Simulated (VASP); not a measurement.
A run of VASP 6.6.1:

Contents of INCAR:

```
SYSTEM = CeBPt3
PREC = Accurate
ENCUT = 520
EDIFF = 1E-6
ISMEAR = 0
SIGMA = 0.015
LREAL = .False.
LASPH = .True.
NELM = 150
ALGO = Fast
ISIF = 2
LWAVE = .False.
LCHARG = .True.
ISPIN = 2
MAGMOM = 0 0 0 1 0
LORBIT = 11
LMAXMIX = 6
GGA = PE
LELF = .True.
LVHAR = .True.
NBANDS = 34
```

The input KPOINTS:

```
regular mesh
0
Gamma
  7 7 5
  0 0 0
```

POSCAR

```
CeBPt3
1.0
    4.0043300000      0.0000000000      0.0000000000
    0.0000000000      4.0043300000      0.0000000000
    0.0000000000      0.0000000000      5.0754700000
Pt Ce B
3 1 1
Direct
    0.5000000000      0.0000000000      0.5209000000
    0.0000000000      0.5000000000      0.5209000000
    0.5000000000      0.5000000000      0.1201000000
    0.0000000000      0.0000000000      0.0000000000
    0.5000000000      0.5000000000      0.6800000000
```

Potentials or basis: VASP PAW PBE potentials, release 64 (Pt, Ce, B).

The run is started by

```bash
$ cat potpaw_PBE.64/Pt/POTCAR potpaw_PBE.64/Ce/POTCAR potpaw_PBE.64/B/POTCAR > POTCAR
$ mpirun -np 1 vasp_std > vasp.out
```

Hardware: 1 thread of Intel(R) Xeon(R) Platinum 8259CL CPU @ 2.50GHz (Skylake/Cascade Lake), with other jobs on the host.

Question: Estimate the wall time of this run.

Answer: Wall time 7.4 min on 1 thread of Intel(R) Xeon(R) Platinum 8259CL CPU @ 2.50GHz (Skylake/Cascade Lake) (shared host), peak memory 0.32 GiB. Counts: scf iterations 32, k points 30.
